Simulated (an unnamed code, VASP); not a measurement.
# Cross-check of Cs12CaCe5Cl36 (Ca_Ce) between VASP and the unnamed code, part 2 of 2

Aim: how closely do two programs agree when they are given the same cell, functional and k mesh? The cell is taken from a series of runs on this material, whose earlier steps may have relaxed, scaled, displaced or heated it; both programs get it as it stands.

VASP 6.6.1 and the unnamed code.

So far: The starting structure; VASP: single point, PBE0.

### 3. The unnamed code: single point, PBE0

Level of this step: the unnamed code beside VASP: Kohn-Sham DFT, plane waves, PBE0 (unnamed code).

The unnamed code runs on its PAW soft_1 files.

The same cell, functional, mesh and smearing now go to the unnamed code.

input.yaml

```yaml
crystal:
  checkpoint: "../qm2.relax.run"
  host: checkpoint
total_charge: -2
basis:
  ecutwfc: 420
  xc_grid: 2
hamiltonian:
  xc: pbe0
  pseudopotentials: { kind: paw, paw: { folder: soft_1 } }
kpoints:
  mp_grid: { grid: [1, 1, 1] }
scf:
  occupations: { method: fermi_dirac, width: 0.01 }
  max_iter: 100
output:
  forces: true
  charged_corrections:
    epsilon: [3.27, 3.27, 3.08]
    static_epsilon: [9.02, 9.02, 7.33]
    defect_position: [0.333333, 0.666667, 0.5]
  eigenvalues: true
  eigenstates: { localisation: true }
  populations: true
checkpoint:
  write: "../qm2.hyb.run"
  compress: false
  write_wavefunctions: false
  write_every: 100000
```

Command:

```bash
> dft run input.yaml --threads 8 --pin off --max-ram 17899MiB --backend cpu --events-out ev --progress --plain --runs-dir out
```

Numbers of over 12 decimals in the logs are rounded to 6 here.

What it wrote:

```text
crystal.checkpoint: the structure is that of <dir>, a `relax` run, at its step 5: its result, under pbesol at a charge of -2 e; 54 atoms read, 0 with a starting moment; this deck's functional is pbe0; no density is read with it (checkpoint.read); crystal.structure_sha256 for this input is
Ce: projections on atomic orbitals take those of the free atom [Kr 4d10] 4f1 5s2 5p6 5d1 6s2, of charge +0.00 (hamiltonian.pseudopotentials.projection_atoms); the dataset's partial waves leave at most 1.3e-5 of an orbital's norm unspanned inside its sphere
Engine: dft, aarch64-unknown-linux-gnu
Pseudopotentials: kind: paw
Pseudopotential: Cs, paw, valence charge 9, recommended cutoff 420 eV (normal), soft_1/Cs.paw
Pseudopotential: Ce, paw, valence charge 12, recommended cutoff 420 eV (normal), soft_1/Ce.paw
Pseudopotential: Cl, paw, valence charge 7, recommended cutoff 420 eV (normal), soft_1/Cl.paw
Pseudopotential: Ca, paw, valence charge 10, recommended cutoff 420 eV (normal), soft_1/Ca.paw
Functional definition: PBE0
  parameter a = 0.25
  parameter kappa = 0.804
  parameter beta = 0.066725
  exchange = (1 - a)*pbe_x(kappa = kappa, mu = beta*pi^2/3) + a*exact_x
  correlation = pbe_c(beta = beta)
Crystal: 54 atoms, lattice volume = 1724.988 Å³
Basis set: ecut = 420 eV, 33845 PW (Γ), exchange–correlation on 180×180×162 points (8 copies of the dense FFT grid, shifted against one another)
Bands: 270, of which v1, the nominal top of the filled ones, is band 216 counted from 1 (215 counted from 0)
Symmetry: 1 space group operations
Space group: P1 (ITA 1), of the structure as read, at distance tolerance 1.2e-4 Å
k-points: 1
Non-local potential: Cs, projectors of the file, l = 0: 3, l = 1: 2, l = 2: 2, l = 3: 2
Non-local potential: Ce, projectors of the file, l = 0: 3, l = 1: 2, l = 2: 2, l = 3: 3
Non-local potential: Cl, projectors of the file, l = 0: 2, l = 1: 2, l = 2: 1
Non-local potential: Ca, projectors of the file, l = 0: 3, l = 1: 2, l = 2: 2
PAW form: soft (Blöchl's): semilocal exchange-correlation on the pseudo side does not see the compensation charge
PAW frozen core: Cs, regenerated for the run's functional, and the local potential with it (the file was generated under x = pbe(κ = 0.804, μ = 0.219515), c = pbe(β = 0.066725))
PAW frozen core: Ce, regenerated for the run's functional, and the local potential with it (the file was generated under x = pbe(κ = 0.804, μ = 0.219515), c = pbe(β = 0.066725))
PAW frozen core: Cl, regenerated for the run's functional, and the local potential with it (the file was generated under x = pbe(κ = 0.804, μ = 0.219515), c = pbe(β = 0.066725))
PAW frozen core: Ca, regenerated for the run's functional, and the local potential with it (the file was generated under x = pbe(κ = 0.804, μ = 0.219515), c = pbe(β = 0.066725))
PAW one-centre angular grid: Cs, 194 points (default); XC on 64 Gauss nodes
PAW one-centre angular grid: Ce, 590 points (default); XC on 64 Gauss nodes
PAW one-centre angular grid: Cl, 110 points (default); XC on 64 Gauss nodes
PAW one-centre angular grid: Ca, 110 points (default); XC on 64 Gauss nodes
Initial density: superposition of atomic densities (chi_scale 0.1, normalization cell, long waves kept (reshape's long-wave potential 0.15 eV rms))
Initial wavefunctions: pseudopotential atomic-orbital guess
Functional: x = pbe(κ = 0.804, μ = 0.219515), c = pbe(β = 0.066725), warm-up for x = 0.75 pbe(κ = 0.804, μ = 0.219515) + 0.25 exact, c = pbe(β = 0.066725)
SCF iter   1: F=—  HF=-141779.490101 eV  |F-HF|=—  |Δ(HF+E_count)|=         —  Δρ=4.06e-1  dr2=4.97e3  ethr=1.00e-1  ⟨swp⟩=12.0  Hψ=720  notcnv=0
preconditioner: auto → Kerker (q_TF=auto, 2.166 Å⁻¹)  [metal: Δε(μ)=0.003 eV  Ē_g=6.581 eV  σ=0.010 eV  W_gap=0.08  n_scr=314 (ndim 8)  ℏωp=17.0 eV  f_vac=0.000  D(μ)=101.30/eV (n_scr^D=996)]
SCF iter   2: F=—  HF=-141719.362134 eV  |F-HF|=—  |Δ(HF+E_count)|=    6.01e1  Δρ=6.48e-2  dr2=1.53e2  ethr=1.00e-1  ⟨swp⟩=3.0  Hψ=541  notcnv=0
preconditioner: auto → none  [insulator: Δε(μ)=0.434 eV  Ē_g=8.079 eV  σ=0.010 eV  W_gap=1.00  n_scr=314 (ndim 8)  ℏωp=17.7 eV  f_vac=0.001  D(μ)=0.00/eV (n_scr^D=0)]
SCF iter   3: F=—  HF=-141710.326161 eV  |F-HF|=—  |Δ(HF+E_count)|=    9.04e0  Δρ=3.85e-2  dr2=4.24e1  ethr=3.54e-2  ⟨swp⟩=4.0  Hψ=552  notcnv=0
SCF iter   4: F=—  HF=-141709.956870 eV  |F-HF|=—  |Δ(HF+E_count)|=   3.69e-1  Δρ=2.63e-2  dr2=1.89e1  ethr=9.81e-3  ⟨swp⟩=5.0  Hψ=577  notcnv=0
SCF iter   5: F=—  HF=-141709.603392 eV  |F-HF|=—  |Δ(HF+E_count)|=   3.53e-1  Δρ=1.64e-2  dr2=7.05e0  ethr=4.38e-3  ⟨swp⟩=4.0  Hψ=548  notcnv=0  defer=3
SCF iter   6: F=—  HF=-141709.329107 eV  |F-HF|=—  |Δ(HF+E_count)|=   2.74e-1  Δρ=9.97e-3  dr2=2.61e0  ethr=1.63e-3  ⟨swp⟩=5.0  Hψ=554  notcnv=0  defer=2
[...]
hybrid SCF converged: 2 outer / 21 inner (+12 warm-up), last move |dexx| = 2.78e-5 eV, tail = 2.27e-7 eV
Stability not checked: this state was not tested for a lower state beside it, because the functional holds exact exchange (a hybrid, or Hartree-Fock), whose exchange loop this test does not read (fock_operator; see scf.lower_state_search)
Free energy (F): -141802.375797 eV
Frozen-core exchange: fock
Harris-Foulkes:  -141802.375797 eV  (|F-HF|=3.35e-9)
Internal energy: -141802.375797 eV  (E = F + TS)
E sigma→0 (E₀):  -141802.375797 eV
Fermi energy:    3.252853 eV
--- Per-component energies (eV) ---
  E_band       = -2768.570035
  E_kinetic    = 8724.240642
  E_local      = -16473.831587  (includes V_loc(G=0)·N_el)
  E_nonlocal   = 1938.577687
  E_hartree    = 5699.424134
  E_xc         = -5348.631335
  E_vxc        = -5354.743096  (∫ρ·V_xc dr)
  E_exx        = -1079.291584  (= α·E_x^exact, valence–valence)
  E_paw        = -113770.003363  (= ΣΔE_a)
  E_vpaw       = -843.083457  (= ΣTr[D̂ρ^β])
  E_aug_tail   = 0.003873  (compensation charges beyond the density's cutoff)
  E_ewald      = -21486.277450
  E_core_change = -6.586799  (= ΣΔE_core)
  E_smearing   = -0.000000  (= −TS)
  E_closure    = -0.000013  (closes the sum)
  E_deformation_potential = -22.302292  (in the stress; not in F)
  Σ components = -141802.375797   (vs F -141802.375797, Δ=0.00e0)
--- Forces (eV/Å), atoms counted from 1 ---
  atom   1  Cs    -0.01575664    -0.00897245    -0.01680288
  atom   2  Cs     0.01821375    -0.00376590    -0.01977763
  atom   3  Cs    -0.00132890     0.01174977    -0.01471862
  atom   4  Cs    -0.00379438    -0.03730102    -0.03789996
  atom   5  Cs    -0.03450191     0.01878875    -0.03931969
  atom   6  Cs     0.03772217     0.01722992    -0.03732766
  atom   7  Ce    -0.00572797     0.00306855     0.00660675
  atom   8  Ce     0.00434832    -0.00107353     0.00905162
  atom   9  Ce    -0.00362677    -0.00425510     0.00980061
  atom  10  Cl     0.01120452    -0.14491834     0.08379979
  atom  11  Cl    -0.00233375    -0.00513965    -0.04322734
  atom  12  Cl    -0.01376658    -0.14465719     0.08583236
  atom  13  Cl    -0.13237859     0.06181729     0.08154074
  atom  14  Cl    -0.00659620     0.00259836    -0.04391245
  atom  15  Cl    -0.11870263     0.08331775     0.08034260
  atom  16  Cl     0.00941800     0.00321946    -0.04559909
  atom  17  Cl     0.13368893     0.06388275     0.07949013
  atom  18  Cl     0.12373230     0.07905267     0.08127608
  atom  19  Cl    -0.00065798     0.12979965    -0.09116217
  atom  20  Cl    -0.00807546     0.12127924    -0.06356736
  atom  21  Cl     0.00585175     0.12557561    -0.06245326
  atom  22  Cl     0.10482331    -0.06810772    -0.06746961
  atom  23  Cl     0.11141797    -0.06168328    -0.09076808
  atom  24  Cl     0.11208037    -0.05831476    -0.06521415
[...]
atom  47  Cl    -0.01432054     0.14244466    -0.07757031
  atom  48  Cl     0.01454113     0.14346522    -0.08288222
  atom  49  Cl     0.11828540    -0.08684791    -0.07810321
  atom  50  Cl     0.00753303    -0.00371765     0.04299709
  atom  51  Cl     0.13230693    -0.05829286    -0.07732102
  atom  52  Cl    -0.13496063    -0.05519305    -0.07773543
  atom  53  Cl    -0.00629843    -0.00295833     0.04160837
  atom  54  Cl    -0.11814005    -0.08541206    -0.07727814
  max |Σ_I F_I| component: 5.14e-6 eV/Å
--- Charged-cell corrections in eV (Makov–Payne, q = -2.000 e, ε = [3.270, 3.270, 3.080] of the electrons, [9.020, 9.020, 7.330] with the ions) ---
  F (periodic)     = -141802.375797  (uncorrected; the corrections below are reported, never added to it)
  E_corr1          = +2.142135  (monopole, q²α_M/2ε̄L, of the cell on which ε is isotropic)
  F Makov-Payne    = n/a  (the rows are of the electrons' constant alone; dft place-levels tells what screens the charge)
  no potential alignment in this run, which stands beside a crystal: run the host's input off dft write-host-input, and read the two finished runs by dft place-levels (neither reads a slab, a wire or a sheet, whose cell leaves a vacuum)
--- Band table (eV) ---
  k-point 0: bands = [... 212 lower, 1.5613, 1.5772, 1.6087, 1.6099, 4.8955, 4.8975, 4.9252, 4.9524, ... 50 higher]
--- Löwdin populations: 54 sites ---
  site symbol       q [e]
     0     Cs      8.2126
     1     Cs      8.2125
     2     Cs      8.2126
     3     Cs      8.2143
     4     Cs      8.2144
     5     Cs      8.2143
     6     Ce     11.2612
     7     Ce     11.2599
     8     Ce     11.2610
     9     Cl      7.3597
    10     Cl      7.7503
    11     Cl      7.3593
    12     Cl      7.3594
    13     Cl      7.7503
    14     Cl      7.3591
    15     Cl      7.7503
    16     Cl      7.3591
    17     Cl      7.3597
    18     Cl      7.3585
    19     Cl      7.3619
    20     Cl      7.3621
    21     Cl      7.3623
    22     Cl      7.3571
    23     Cl      7.3618
[...]
46     Cl      7.3597
    47     Cl      7.3590
    48     Cl      7.3597
    49     Cl      7.7503
    50     Cl      7.3597
    51     Cl      7.3593
    52     Cl      7.7503
    53     Cl      7.3602
  spilling = 0.003366 (of n_electrons = 432.000000)
```

Run time: 2.5 min. Hardware: 8 threads of Arm Neoverse V2, shared host; peak memory 3.8 GiB.

### 4. Side by side

Known differences besides the potentials themselves: exact exchange at q = 0 is treated differently, which shows on coarse meshes; VASP keeps PBE cores, the unnamed code makes them for the functional; the cutoff is 420 eV in the unnamed code and 400 eV in VASP (PREC = Accurate, projectors in real space); VASP takes a coarser grid for exact exchange (PRECFOCK = Fast). Total energies have different zeros and are not compared.

Both answers:

| quantity | unnamed code | VASP | difference |
| --- | --- | --- | --- |
| gap on the k mesh (eV) | 3.286 | 3.300 | -0.015 |

Forces on 10 of the 54 atoms, those with the largest forces and the largest differences (eV/Å; atoms numbered as in POSCAR):

| atom | unnamed code x, y, z | VASP x, y, z |
| --- | --- | --- |
| Cl18 | 0.011, -0.145, 0.084 | 0.011, -0.148, 0.085 |
| Cl20 | -0.014, -0.145, 0.086 | -0.014, -0.148, 0.087 |
| Cl21 | -0.132, 0.062, 0.082 | -0.135, 0.064, 0.082 |
| Cl24 | 0.009, 0.003, -0.046 | 0.000, -0.003, -0.056 |
| Cl25 | 0.134, 0.064, 0.079 | 0.136, 0.066, 0.080 |
| Cl26 | 0.124, 0.079, 0.081 | 0.127, 0.080, 0.082 |
| Cl45 | -0.002, 0.005, 0.043 | -0.002, -0.007, 0.054 |
| Cl47 | 0.015, 0.143, -0.083 | 0.014, 0.146, -0.084 |
| Cl48 | 0.118, -0.087, -0.078 | 0.121, -0.088, -0.079 |
| Cl49 | 0.008, -0.004, 0.043 | -0.003, 0.002, 0.053 |

The forces differ by 3.4 meV/Å r.m.s., which is 5.0 % of the r.m.s. force of 0.069 eV/Å (both taken over all components). A gap on the mesh is an upper bound, since the band edges may lie between its points. The cell carries a charge of -2 e against a uniform background, so its pressure also hangs on how the neutralising background is counted, and in a defect's cell a gap may be the spacing between its levels.

### 5. Summary of results

```json
{
  "r.m.s. force difference (single point, PBE0)": "3.4 meV/Å"
}
```

The r.m.s. force difference is 3.4 meV/Å (single point, PBE0), within the 12 meV/Å picked in this series as the mark of a large difference. Such differences can come from data sets, numerical settings and the points named under the comparisons, not from the functional's error against experiment.

[Lines on the potential files, build, host, timing and source positions are cut from VASP's logs without a mark.]

[Logs are printed without paths, hosts, clocks, repeated set-up lines and the standing remarks that a program may print on its own settings, such as how far it seeks lower states.]

[Hosts, paths, dates, database ids (printed as entryN), source tags and the programs' standing remarks are cut or masked in the printed files.]

[VASP runs that did not converge can be left out without a line of their own.]
